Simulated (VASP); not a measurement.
# MnSe (Fm-3m) in VASP: a series of runs, part 2 of 2

VASP 6.6.1. The steps go on from the part before.

## 3. Single point, PBEsol+U, collinear spin, ferromagnetic start

This run uses another cell than the first one, of 18.51 Å³/atom.

Contents of INCAR:

```
  PREC = Accurate
  ENCUT = 500
  EDIFF = 1E-6
  ISMEAR = -1
  SIGMA = 0.1
  LREAL = False
  LASPH = True
  NELM = 200
  ALGO = Normal
  ISIF = 2
  LWAVE = False
  LCHARG = False
  ISPIN = 2
  MAGMOM = 2.8 0
  LORBIT = 11
  LMAXMIX = 4
  LDAU = True
  LDAUTYPE = 2
  LDAUL = 2 -1
  LDAUU = 4.5 0
  LDAUJ = 0 0
  LDAUPRINT = 1
  GGA = PS
  NBANDS = 20
  GGA_COMPAT = False
```

Contents of KPOINTS:

```
regular mesh
0
Gamma
  9 9 9
```

Contents of POSCAR:

```
MnSe
1.0
    0.0000000000      2.6454416073      2.6454416073
    2.6454416073      0.0000000000      2.6454416073
    2.6454416073      2.6454416073      0.0000000000
Mn Se
1 1
Direct
    0.0000000000      0.0000000000      0.0000000000
    0.5000000000      0.5000000000      0.5000000000
```

Potentials or basis: VASP PAW PBE potentials, release 64 (Mn_pv, Se).

The run is started by

```
$ cat potpaw_PBE.64/Mn_pv/POTCAR potpaw_PBE.64/Se/POTCAR > POTCAR
$ mpirun -np 1 vasp_std > vasp.out
```

OUTCAR:

```text
PREC = Accurate
   ENCUT = 500
   EDIFF = 1E-6
   ISMEAR = -1
   LREAL = False
   LASPH = True
   NELM = 200
   ISIF = 2
   ISPIN = 2
   LORBIT = 11
   GGA = PS

 ion  position               nearest neighbor table
   1  0.000  0.000  0.000-   2 2.65   2 2.65   2 2.65   2 2.65   2 2.65   2 2.65
   2  0.500  0.500  0.500-   1 2.65   1 2.65   1 2.65   1 2.65   1 2.65   1 2.65

  LATTYP: Found a face centered cubic cell.
 ALAT       =     5.2908832146

  Lattice vectors:

 A1 = (   0.0000000000,   2.6454416073,   2.6454416073)
 A2 = (   2.6454416073,   0.0000000000,   2.6454416073)
 A3 = (   2.6454416073,   2.6454416073,   0.0000000000)

Analysis of symmetry for initial positions (statically):
=====================================================================
 Subroutine PRICEL returns:
 Original cell was already a primitive cell.

 Routine SETGRP: Setting up the symmetry group for a
 face centered cubic supercell.

 Subroutine GETGRP returns: Found 48 space group operations
 (whereof 48 operations were pure point group operations)
 out of a pool of 48 trial point group operations.

The static configuration has the point symmetry O_h .

Analysis of symmetry for dynamics (positions and initial velocities):
=====================================================================
 Subroutine PRICEL returns:
 Original cell was already a primitive cell.

 Routine SETGRP: Setting up the symmetry group for a
 face centered cubic supercell.

 Subroutine GETGRP returns: Found 48 space group operations
 (whereof 48 operations were pure point group operations)
 out of a pool of 48 trial point group operations.

The dynamic configuration has the point symmetry O_h .

Analysis of structural, dynamic, and magnetic symmetry:
=====================================================================
 Subroutine PRICEL returns:
 Original cell was already a primitive cell.

 Routine SETGRP: Setting up the symmetry group for a
 face centered cubic supercell.

 Subroutine GETGRP returns: Found 48 space group operations
 (whereof 48 operations were pure point group operations)
 out of a pool of 48 trial point group operations.

The overall configuration has the point symmetry O_h .

 Subroutine INISYM returns: Found 48 space group operations
 (whereof 48 operations are pure point group operations),
 and found     1 'primitive' translations

----------------------------------------------------------------------------------------

                                     Primitive cell

  volume of cell :      37.0275

  direct lattice vectors                    reciprocal lattice vectors
     0.000000000  2.645441607  2.645441607    -0.189004361  0.189004361  0.189004361
     2.645441607  0.000000000  2.645441607     0.189004361 -0.189004361  0.189004361
[... 108 lines left out ...]
  Thomas-Fermi vector in A             =   2.441159
   LORBIT       =     11    0 simple, 1 ext, 2 COOP (PROOUT), +10 PAW based schemes
 LDA+U is selected, type is set to LDAUTYPE =  2
   angular momentum for each species LDAUL =     2   -1
   U (eV)           for each species LDAUU =   4.5  0.0
   J (eV)           for each species LDAUJ =   0.0  0.0
   GGA     = PS    functional components
   LHFCALC =     F    Hartree Fock is set to
   AEXX    =    0.0000 exact exchange contribution
   IVDW    =     0    specifies the selected vdW correction
   LEPSILON=     F    determine dielectric tensor
   LRPA    =     F    only Hartree local field effects (RPA)
 spin polarized calculation
  energy-cutoff  :      500.00
  volume of cell :       37.03
 maximum number of plane-waves:       955
   NGX = 13   NGY = 13   NGZ = 13

atom =   1  type =  1  l = 2

 onsite density matrix

spin component  1

  0.9326 -0.0000  0.0000  0.0000  0.0000
 -0.0000  0.9326  0.0000 -0.0000  0.0000
  0.0000  0.0000  0.9545  0.0000  0.0000
  0.0000 -0.0000  0.0000  0.9326 -0.0000
  0.0000  0.0000  0.0000 -0.0000  0.9545

spin component  2

  0.0177 -0.0000 -0.0000 -0.0000 -0.0000
 -0.0000  0.0177  0.0000  0.0000 -0.0000
 -0.0000  0.0000  0.0836  0.0000 -0.0000
 -0.0000  0.0000  0.0000  0.0177  0.0000
 -0.0000 -0.0000 -0.0000  0.0000  0.0836

 occupancies and eigenvectors

  o =  0.0177  v =  0.0000  0.0000  0.0000  0.0000  0.0000 -0.0065  0.0054  0.0000 -1.0000  0.0000      0.0000  0.0000  0.0000  0.0000  0.0000  0.0000  0.0000  0.0000  0.0000  0.0000
  o =  0.0177  v =  0.0000  0.0000  0.0000  0.0000  0.0000  0.9996  0.0289  0.0000 -0.0064  0.0000      0.0000  0.0000  0.0000  0.0000  0.0000  0.0000  0.0000  0.0000  0.0000  0.0000
  o =  0.0177  v =  0.0000  0.0000  0.0000  0.0000  0.0000  0.0289 -0.9996 -0.0000 -0.0055 -0.0000      0.0000  0.0000  0.0000  0.0000  0.0000  0.0000  0.0000  0.0000  0.0000  0.0000
  o =  0.0836  v =  0.0000  0.0000  0.0000  0.0000  0.0000 -0.0000 -0.0000  1.0000 -0.0000  0.0051      0.0000  0.0000  0.0000  0.0000  0.0000  0.0000  0.0000  0.0000  0.0000  0.0000
  o =  0.0836  v =  0.0000  0.0000  0.0000  0.0000  0.0000  0.0000  0.0000  0.0051  0.0000 -1.0000      0.0000  0.0000  0.0000  0.0000  0.0000  0.0000  0.0000  0.0000  0.0000  0.0000
  o =  0.9326  v =  0.0000  0.9631 -0.0000  0.2692 -0.0000  0.0000  0.0000  0.0000  0.0000  0.0000      0.0000  0.0000  0.0000  0.0000  0.0000  0.0000  0.0000  0.0000  0.0000  0.0000
  o =  0.9326  v =  0.0000 -0.2692  0.0000  0.9631 -0.0000  0.0000  0.0000  0.0000  0.0000  0.0000      0.0000  0.0000  0.0000  0.0000  0.0000  0.0000  0.0000  0.0000  0.0000  0.0000
  o =  0.9326  v =  1.0000  0.0000  0.0000  0.0000  0.0000  0.0000  0.0000  0.0000  0.0000  0.0000      0.0000  0.0000  0.0000  0.0000  0.0000  0.0000  0.0000  0.0000  0.0000  0.0000
  o =  0.9545  v =  0.0000  0.0000 -0.0079  0.0000  1.0000  0.0000  0.0000  0.0000  0.0000  0.0000      0.0000  0.0000  0.0000  0.0000  0.0000  0.0000  0.0000  0.0000  0.0000  0.0000
  o =  0.9545  v =  0.0000 -0.0000 -1.0000  0.0000 -0.0079  0.0000  0.0000  0.0000  0.0000  0.0000      0.0000  0.0000  0.0000  0.0000  0.0000  0.0000  0.0000  0.0000  0.0000  0.0000

 number of electron      19.0000000 magnetization       4.9848940

 Free energy of the ion-electron system (eV)
  ---------------------------------------------------
  ext. energy  EPLUGINS =         0.00000000
  ---------------------------------------------------
  free energy    TOTEN  =       -12.61130872 eV

  energy without entropy =      -12.60662451  energy(sigma->0) =      -12.60896661

 E-fermi :   6.6502     XC(G=0): -10.8799

 val. band max:        6.5861269354   @ k =   0.4444   0.4444   0.0000
 cond. band min:       6.8769415708   @ k =   0.4444   0.4444   0.0000
 fundamental gap:      0.2908146354
 Fermi energy:         6.6501534826

 spin component 1

 k-point     1 :       0.0000    0.0000    0.0000
  band No.  band energies     occupation
      1     -44.4768      1.00000
      2     -44.4768      1.00000
      3     -44.4768      1.00000
      4      -8.4451      1.00000
      5       0.8983      1.00000
      6       0.8983      1.00000
[... 1097 lines left out ...]
     19      22.7138      0.00000
     20      22.7138      0.00000

 [... further k-points ...]
[... 5 lines left out ...]
  --------------------------------------------------------------------------------------
  -------------------------------------------------------------------------------------
  Total        2.0669584      2.0669584      2.0669584      0.0000000      0.0000000     -0.0000000
  in kB       89.4371142     89.4371142     89.4371142      0.0000000      0.0000000     -0.0000000
  external PRESSURE =      89.4371142 kB  Pullay stress =       0.0000000 kB

 VOLUME and BASIS-vectors are now :
 -----------------------------------------------------------------------------
  energy-cutoff  :      500.00
  volume of cell :       37.03
      direct lattice vectors                 reciprocal lattice vectors
     0.000000000  2.645441607  2.645441607    -0.189004361  0.189004361  0.189004361
     2.645441607  0.000000000  2.645441607     0.189004361 -0.189004361  0.189004361
     2.645441607  2.645441607  0.000000000     0.189004361  0.189004361 -0.189004361

 POSITION                                       TOTAL-FORCE (eV/Angst)
 -----------------------------------------------------------------------------------
      0.00000      0.00000      0.00000        -0.000000     -0.000000     -0.000000
      2.64544      2.64544      2.64544         0.000000      0.000000      0.000000
 -----------------------------------------------------------------------------------
    total drift:                               -0.000000      0.000000      0.000000

  FREE ENERGIE OF THE ION-ELECTRON SYSTEM (eV)
  ---------------------------------------------------
  free  energy   TOTEN  =       -12.6113087164 eV

  energy  without entropy=      -12.6066245070  energy(sigma->0) =      -12.60896661

 total charge

# of ion       s       p       d       tot
------------------------------------------
    1        0.242   6.197   4.909  11.348
    2        1.442   2.497   0.031   3.970
--------------------------------------------------
tot          1.684   8.694   4.940  15.318

 magnetization (x)

# of ion       s       p       d       tot
------------------------------------------
    1        0.053   0.047   4.477   4.576
    2        0.020   0.053   0.017   0.089
--------------------------------------------------
tot          0.073   0.099   4.493   4.665
```

stdout:

```text
POSCAR found type information on POSCAR MnSe
 POSCAR found :  2 types and       2 ions
 scaLAPACK will be used
 -----------------------------------------------------------------------------
|                                                                             |
|                                                                             |
|     You enforced a specific xc type in the INCAR file but a different       |
|     I HOPE YOU KNOW WHAT YOU ARE DOING!                                     |
|                                                                             |
 -----------------------------------------------------------------------------

 LDA part: xc-table for (Slater+PW92), standard interpolation
 POSCAR, INCAR and KPOINTS ok, starting setup
 FFT: planning ... GRIDC
 FFT: planning ... GRID_SOFT
 FFT: planning ... GRID
 WAVECAR not read
 entering main loop
```

It took 45 s on 1 thread of Intel Xeon 8481C, shared host; peak memory 0.2 GiB.

What came out:

- Free energy: -12.6113 eV
- Pressure: 8.9 GPa
- Band gap on the k mesh: 0.14 eV (least direct gap 2.19 eV)
- Net moment: 4.98 μB per cell
- Site moments: Mn +4.58; Se +0.09 μB
- Valence electrons inside the program's atomic spheres: Mn 11.35; Se 3.97

Eigenvalues of the final occupation matrices:
| site | spin | trace | eigenvalues |
| --- | --- | --- | --- |
| site 1 d | 1 | 4.71 | 0.93 0.93 0.93 0.95 0.95 |
| site 1 d | 2 | 0.22 | 0.02 0.02 0.02 0.08 0.08 |

Caveat: the cell stands under pressure; the smearing spreads over this small gap; the PAW data sets were made with another functional, which shifts forces and pressure a little; an odd mesh through Γ misses points on the zone boundary, where band edges can lie; a cell with one magnetic atom can't hold antiferromagnetic order, which such compounds often take.

The gap in the log of VASP goes by the Fermi energy; the results here count the filled bands.